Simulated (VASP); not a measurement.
# NbReMo (Fmm2) in VASP: single point with PBEsol

Aim: the single point of NbReMo with PBEsol.

All numbers are computed with VASP 6.6.1; they aren't measurements. Logs are shortened: lines on timing, memory, paths and dates and some standing lists are left out, and cuts for length are marked.

### 1 The cell of the first run

It takes space group Fmm2 (No. 42, orthorhombic). Conventional cell: a = 3.246 Å, b = 4.510 Å, c = 13.269 Å, α = 90.00°, β = 90.00°, γ = 90.00°. Within 3.6 Å of Nb (site symmetry mm2) lie 4 Mo at 2.74 to 3.16 Å and 4 Re at 2.76 to 3.18 Å and 6 Nb at 2.78 to 3.25 Å. Re (site symmetry mm2) has 4 Mo at 2.73 to 3.14 Å and 4 Nb at 2.76 to 3.18 Å and 6 Re at 2.78 to 3.25 Å within 3.6 Å. Mo (site symmetry mm2) has 4 Re at 2.73 to 3.14 Å and 4 Nb at 2.74 to 3.16 Å and 6 Mo at 2.78 to 3.25 Å within 3.6 Å.

### 2 Single point, PBEsol (strained)

INCAR

```
SYSTEM = NbReMo
ALGO = Normal
EDIFF = 1E-7
ENCUT = 520
GGA = PS
ISIF = 2
ISMEAR = 0
LASPH = .TRUE.
LCHARG = .TRUE.
LELF = .TRUE.
LREAL = .FALSE.
LVHAR = .TRUE.
LWAVE = .FALSE.
NBANDS = 24
NELM = 100
PREC = Accurate
SIGMA = 0.1
```

KPOINTS

```
k-points
0
G
  16 16 16
  0 0 0
```

POSCAR

```
NbReMo
1.0
    0.0000000000      2.2548364097      6.6343176042
    1.6229668579      0.0000000000      6.6343176042
    1.6229668579      2.2548364097      0.0000000000
Nb Re Mo
1 1 1
Direct
    0.3340796061      0.3340796061      0.6659203939
    0.6654651015      0.6654651015      0.3345348985
    0.0004532924      0.0004532924      0.9995467076
```

Potentials or basis: VASP PAW PBE potentials, release 64 (Nb_sv, Re, Mo_sv).

Run with:

```
$ cat potpaw_PBE.64/Nb_sv/POTCAR potpaw_PBE.64/Re/POTCAR potpaw_PBE.64/Mo_sv/POTCAR > POTCAR
$ mpirun -np 1 vasp_std > vasp.out
```

OUTCAR:

```text
SYSTEM = NbReMo
   EDIFF = 1E-7
   ENCUT = 520
   GGA = PS
   ISIF = 2
   ISMEAR = 0
   LASPH = .TRUE.
   LREAL = .FALSE.
   NELM = 100
   PREC = Accurate

 ion  position               nearest neighbor table
   1  0.334  0.334  0.666-   3 2.74   3 2.74   2 2.76   2 2.76   3 3.16   3 3.16   2 3.18   2 3.18

   2  0.665  0.665  0.335-   3 2.73   3 2.73   1 2.76   1 2.76   3 3.14   3 3.14   1 3.18   1 3.18

   3  0.000  0.000  1.000-   2 2.73   2 2.73   1 2.74   1 2.74   2 3.14   2 3.14   1 3.16   1 3.16

  LATTYP: Found a face centered orthorhombic cell.
 ALAT       =     3.2459337158
 B/A-ratio  =     1.3893299168
 C/A-ratio  =     4.0877714612

  Lattice vectors:

 A1 = (   0.0000000000,   2.2548364097,   6.6343176042)
 A2 = (   1.6229668579,   0.0000000000,   6.6343176042)
 A3 = (   1.6229668579,   2.2548364097,   0.0000000000)

Analysis of symmetry for initial positions (statically):
=====================================================================
 Subroutine PRICEL returns:
 Original cell was already a primitive cell.

 Routine SETGRP: Setting up the symmetry group for a
 face centered orthorhombic supercell.

 Subroutine GETGRP returns: Found  4 space group operations
 (whereof  4 operations were pure point group operations)
 out of a pool of  8 trial point group operations.

The static configuration has the point symmetry C_2v.

Analysis of symmetry for dynamics (positions and initial velocities):
=====================================================================
 Subroutine PRICEL returns:
 Original cell was already a primitive cell.

 Routine SETGRP: Setting up the symmetry group for a
 face centered orthorhombic supercell.

 Subroutine GETGRP returns: Found  4 space group operations
 (whereof  4 operations were pure point group operations)
 out of a pool of  8 trial point group operations.

The dynamic configuration has the point symmetry C_2v.

 Subroutine INISYM returns: Found  4 space group operations
 (whereof  4 operations are pure point group operations),
 and found     1 'primitive' translations

----------------------------------------------------------------------------------------

                                     Primitive cell

  volume of cell :      48.5569

  direct lattice vectors                    reciprocal lattice vectors
     0.000000000  2.254836410  6.634317604    -0.308077764  0.221745577  0.075365701
     1.622966858  0.000000000  6.634317604     0.308077764 -0.221745577  0.075365701
     1.622966858  2.254836410  0.000000000     0.308077764  0.221745577 -0.075365701

  length of vectors
     7.007029136  6.829948133  2.778184417     0.386992246  0.386992246  0.386992246

  position of ions in fractional coordinates (direct lattice)
     0.334079606  0.334079606  0.665920394
     0.665465101  0.665465101  0.334534899
     0.000453292  0.000453292  0.999546708

  ion indices of the primitive-cell ions
   primitive index   ion index
                 1           1
                 2           2
                 3           3

----------------------------------------------------------------------------------------

 KPOINTS: k-points

Automatic generation of k-mesh.
 Grid dimensions read from file:
 generate k-points for:   16   16   16

 Generating k-lattice:

  Cartesian coordinates                     Fractional coordinates (reciprocal lattice)
    -0.019254860  0.013859099  0.004710356     0.062500000  0.000000000 -0.000000000
     0.019254860 -0.013859099  0.004710356     0.000000000  0.062500000  0.000000000
     0.019254860  0.013859099 -0.004710356    -0.000000000  0.000000000  0.062500000

  Length of vectors
     0.024187015  0.024187015  0.024187015

  Shift w.r.t. Gamma in fractional coordinates (k-lattice)
     0.000000000  0.000000000  0.000000000

 Subroutine IBZKPT returns following result:
 ===========================================

 Found    621 irreducible k-points:

 Following reciprocal coordinates:
            Coordinates               Weight
  0.000000  0.000000  0.000000      1.000000
  0.062500  0.000000  0.000000      8.000000
  0.125000  0.000000  0.000000      8.000000
  0.187500  0.000000 -0.000000      8.000000
  0.250000  0.000000  0.000000      8.000000
  0.312500  0.000000 -0.000000      8.000000
[... 16 lines left out ...]
 -0.125000  0.062500  0.000000      8.000000
 -0.062500  0.062500  0.000000      4.000000
 [... further k-points ...]
   k-points           NKPTS =    621   k-points in BZ     NKDIM =    621   number of bands    NBANDS=     24
   number of dos      NEDOS =    301   number of ions     NIONS =      3
   total plane-waves  NPLWV =  69984
   dimension x,y,z NGX =    54 NGY =   54 NGZ =   24
   dimension x,y,z NGXF=   108 NGYF=  108 NGZF=   48
   ions per type =               1   1   1
   NGX,Y,Z   is equivalent  to a cutoff of  12.81, 13.14, 14.36 a.u.
   NGXF,Y,Z  is equivalent  to a cutoff of  25.62, 26.29, 28.72 a.u.
 SYSTEM =  NbReMo
   PREC   = accura    normal or accurate (medium, high low for compatibility)
   ISTART =      0    job   : 0-new  1-cont  2-samecut
   ICHARG =      2    charge: 1-file 2-atom 10-const
   ISPIN  =      1    spin polarized calculation?
   LNONCOLLINEAR =      F non collinear calculations
   LSORBIT =      F    spin-orbit coupling
   LASPH  =      T    aspherical Exc in radial PAW
   ENCUT  =  520.0 eV  38.22 Ry    6.18 a.u.  13.03 12.70  5.17*2*pi/ulx,y,z
   NELM   =    100;   NELMIN=  2; NELMDL= -5     # of ELM steps
   EDIFF  = 0.1E-06   stopping-criterion for ELM
   LREAL  =      F    real-space projection
   EDIFFG = 0.1E-05   stopping-criterion for IOM
   NSW    =      0    number of steps for IOM
   IBRION =     -1    ionic relax: 0-MD 1-quasi-New 2-CG
   NFREE  =      0    steps in history (QN), initial steepest desc. (CG)
   ISIF   =      2    stress and relaxation
   ISYM   =      2    0-nonsym 1-usesym 2-fastsym
   POTIM  = 0.5000    time-step for ionic-motion
   TEBEG  =    0.0;   TEEND  =   0.0 temperature during run
   PSTRESS=    0.0 pullay stress
   NELECT =      34.0000    total number of electrons
   NUPDOWN=      -1.0000    fix difference up-down
   EMIN   =  10.00;   EMAX   =-10.00  energy-range for DOS
   EFERMI =   0.00;   METHOD = LEGACY
   ISMEAR =     0;   SIGMA  =   0.10  broadening in eV -4-tet -1-fermi 0-gaus
   EFERMI_NEDOS =   21; number of points for ismear=-14 and -15
   IALGO  =     38    algorithm
   IMIX   =      4    mixing-type and parameters
     AMIX     =   0.40;   BMIX     =  1.00
     AMIX_MAG =   1.60;   BMIX_MAG =  1.00
  volume/ion in A,a.u.               =      16.19       109.23
  Fermi-wavevector in a.u.,A,eV,Ry     =   1.453731  2.747154 28.753666  2.113335
  Thomas-Fermi vector in A             =   2.570964
   LORBIT       =      0    0 simple, 1 ext, 2 COOP (PROOUT), +10 PAW based schemes
   GGA     = PS    functional components
   LHFCALC =     F    Hartree Fock is set to
   AEXX    =    0.0000 exact exchange contribution
   IVDW    =     0    specifies the selected vdW correction
   LEPSILON=     F    determine dielectric tensor
   LRPA    =     F    only Hartree local field effects (RPA)
 non-spin polarized calculation
 Gauss-broadening in eV      SIGMA  =   0.10
  energy-cutoff  :      520.00
  volume of cell :       48.56
 maximum number of plane-waves:      1324
 NGX is ok and might be reduce to    54
   NGX = 25   NGY = 25   NGZ = 11

 number of electron      34.0000000 magnetization

 Free energy of the ion-electron system (eV)
  ---------------------------------------------------
  ext. energy  EPLUGINS =         0.00000000
  ---------------------------------------------------
  free energy    TOTEN  =       -36.19238496 eV

  energy without entropy =      -36.18291387  energy(sigma->0) =      -36.18764942

 E-fermi :  10.7278     XC(G=0): -13.2819

 val. band max:       10.7268074852   @ k =  -0.3750   0.0625   0.3125
 cond. band min:      10.7286518795   @ k =  -0.1875   0.3750   0.4375
 fundamental gap:      0.0018443944
 Fermi energy:        10.7278295721

 k-point     1 :       0.0000    0.0000    0.0000
  band No.  band energies     occupation
      1     -50.2987      2.00000
      2     -43.9025      2.00000
      3     -24.4737      2.00000
      4     -24.0337      2.00000
      5     -23.8235      2.00000
      6     -20.0486      2.00000
[... 16 lines left out ...]
     23      13.0033      0.00000
     24      13.7112      0.00000

 k-point     2 :       0.0625    0.0000    0.0000
  band No.  band energies     occupation
      1     -50.2947      2.00000
      2     -43.8961      2.00000
      3     -24.4689      2.00000
      4     -24.0515      2.00000
      5     -23.8415      2.00000
      6     -20.0430      2.00000
[... 16 lines left out ...]
     23      13.2592      0.00000
     24      13.7364      0.00000

 k-point     3 :       0.1250    0.0000    0.0000
  band No.  band energies     occupation
      1     -50.2832      2.00000
      2     -43.8781      2.00000
      3     -24.4555      2.00000
      4     -24.1163      2.00000
      5     -23.8782      2.00000
      6     -20.0269      2.00000
[... 16 lines left out ...]
     23      13.6742      0.00000
     24      13.9476      0.00000

 k-point     4 :       0.1875    0.0000   -0.0000
  band No.  band energies     occupation
      1     -50.2661      2.00000
      2     -43.8510      2.00000
      3     -24.4357      2.00000
      4     -24.2376      2.00000
      5     -23.9064      2.00000
      6     -20.0028      2.00000
[... 16 lines left out ...]
     23      13.7746      0.00000
     24      14.1051      0.00000

 k-point     5 :       0.2500    0.0000    0.0000
  band No.  band energies     occupation
      1     -50.2457      2.00000
      2     -43.8189      2.00000
      3     -24.4145      2.00000
      4     -24.3924      2.00000
      5     -23.9227      2.00000
      6     -19.9863      2.00000
[... 451 lines left out ...]
 k-point    22 :      -0.1875    0.0625    0.0000
  band No.  band energies     occupation
      1     -50.2457      2.00000
      2     -43.8189      2.00000
      3     -24.4145      2.00000
      4     -24.3924      2.00000
      5     -23.9227      2.00000
      6     -19.9864      2.00000
[... 16 lines left out ...]
     23      13.9265      0.00000
     24      14.0706      0.00000

 k-point    23 :      -0.1250    0.0625    0.0000
  band No.  band energies     occupation
      1     -50.2661      2.00000
      2     -43.8510      2.00000
      3     -24.4358      2.00000
      4     -24.2375      2.00000
      5     -23.9064      2.00000
      6     -20.0027      2.00000
[... 16 lines left out ...]
     23      13.7924      0.00000
     24      14.0990      0.00000

 k-point    24 :      -0.0625    0.0625    0.0000
  band No.  band energies     occupation
      1     -50.2832      2.00000
      2     -43.8781      2.00000
      3     -24.4556      2.00000
      4     -24.1163      2.00000
      5     -23.8782      2.00000
      6     -20.0267      2.00000
[... 16 lines left out ...]
     23      13.6939      0.00000
     24      14.1096      0.00000

 [... further k-points ...]

------------------------ aborting loop because EDIFF is reached ----------------------------------------

  FORCE on cell =-STRESS in cart. coord.  units (eV):
  Direction    XX          YY          ZZ          XY          YZ          ZX
  --------------------------------------------------------------------------------------
  -------------------------------------------------------------------------------------
  Total       -4.2666314     -1.9725804     -1.1863612      0.0000000      0.0000000      0.0000000
  in kB     -140.7812309    -65.0870157    -39.1450250      0.0000000      0.0000000      0.0000000
  external PRESSURE =     -81.6710905 kB  Pullay stress =       0.0000000 kB

 VOLUME and BASIS-vectors are now :
 -----------------------------------------------------------------------------
  energy-cutoff  :      520.00
  volume of cell :       48.56
      direct lattice vectors                 reciprocal lattice vectors
     0.000000000  2.254836410  6.634317604    -0.308077764  0.221745577  0.075365701
     1.622966858  0.000000000  6.634317604     0.308077764 -0.221745577  0.075365701
     1.622966858  2.254836410  0.000000000     0.308077764  0.221745577 -0.075365701

 POSITION                                       TOTAL-FORCE (eV/Angst)
 -----------------------------------------------------------------------------------
      1.62297      2.25484      4.43278         0.000000      0.000000     -0.603775
      1.62297      2.25484      8.82981         0.000000      0.000000     -0.324535
      1.62297      2.25484      0.00601         0.000000      0.000000      0.928310
 -----------------------------------------------------------------------------------
    total drift:                               -0.000000     -0.000000      0.000028

  FREE ENERGIE OF THE ION-ELECTRON SYSTEM (eV)
  ---------------------------------------------------
  free  energy   TOTEN  =       -36.1923849621 eV

  energy  without entropy=      -36.1829138708  energy(sigma->0) =      -36.18764942
```

It took 21 min on 1 thread of Intel Xeon Platinum 8559C (Emerald Rapids), shared host; peak memory 0.89 GiB.

What came out:

```yaml
Free_energy: -36.1924 eV
Pressure: -8.2 GPa
Largest_force: 0.928 eV/Å
Band_gap_on_the_k_mesh: zero (bands 17 and 18 overlap by 2.28 eV)
```

Forces on the atoms (eV/Å):
```
Nb   0.000  0.000 -0.604
Re   0.000  0.000 -0.325
Mo   0.000  0.000  0.928
```

Caveat: the cell differs from its parent crystal (strained); the stress differs along the axes, from -14 to -4 GPa; the PAW data sets were made with another functional, which shifts forces and pressure a little; spin-orbit coupling is left out, which moves the levels of the heavy elements.
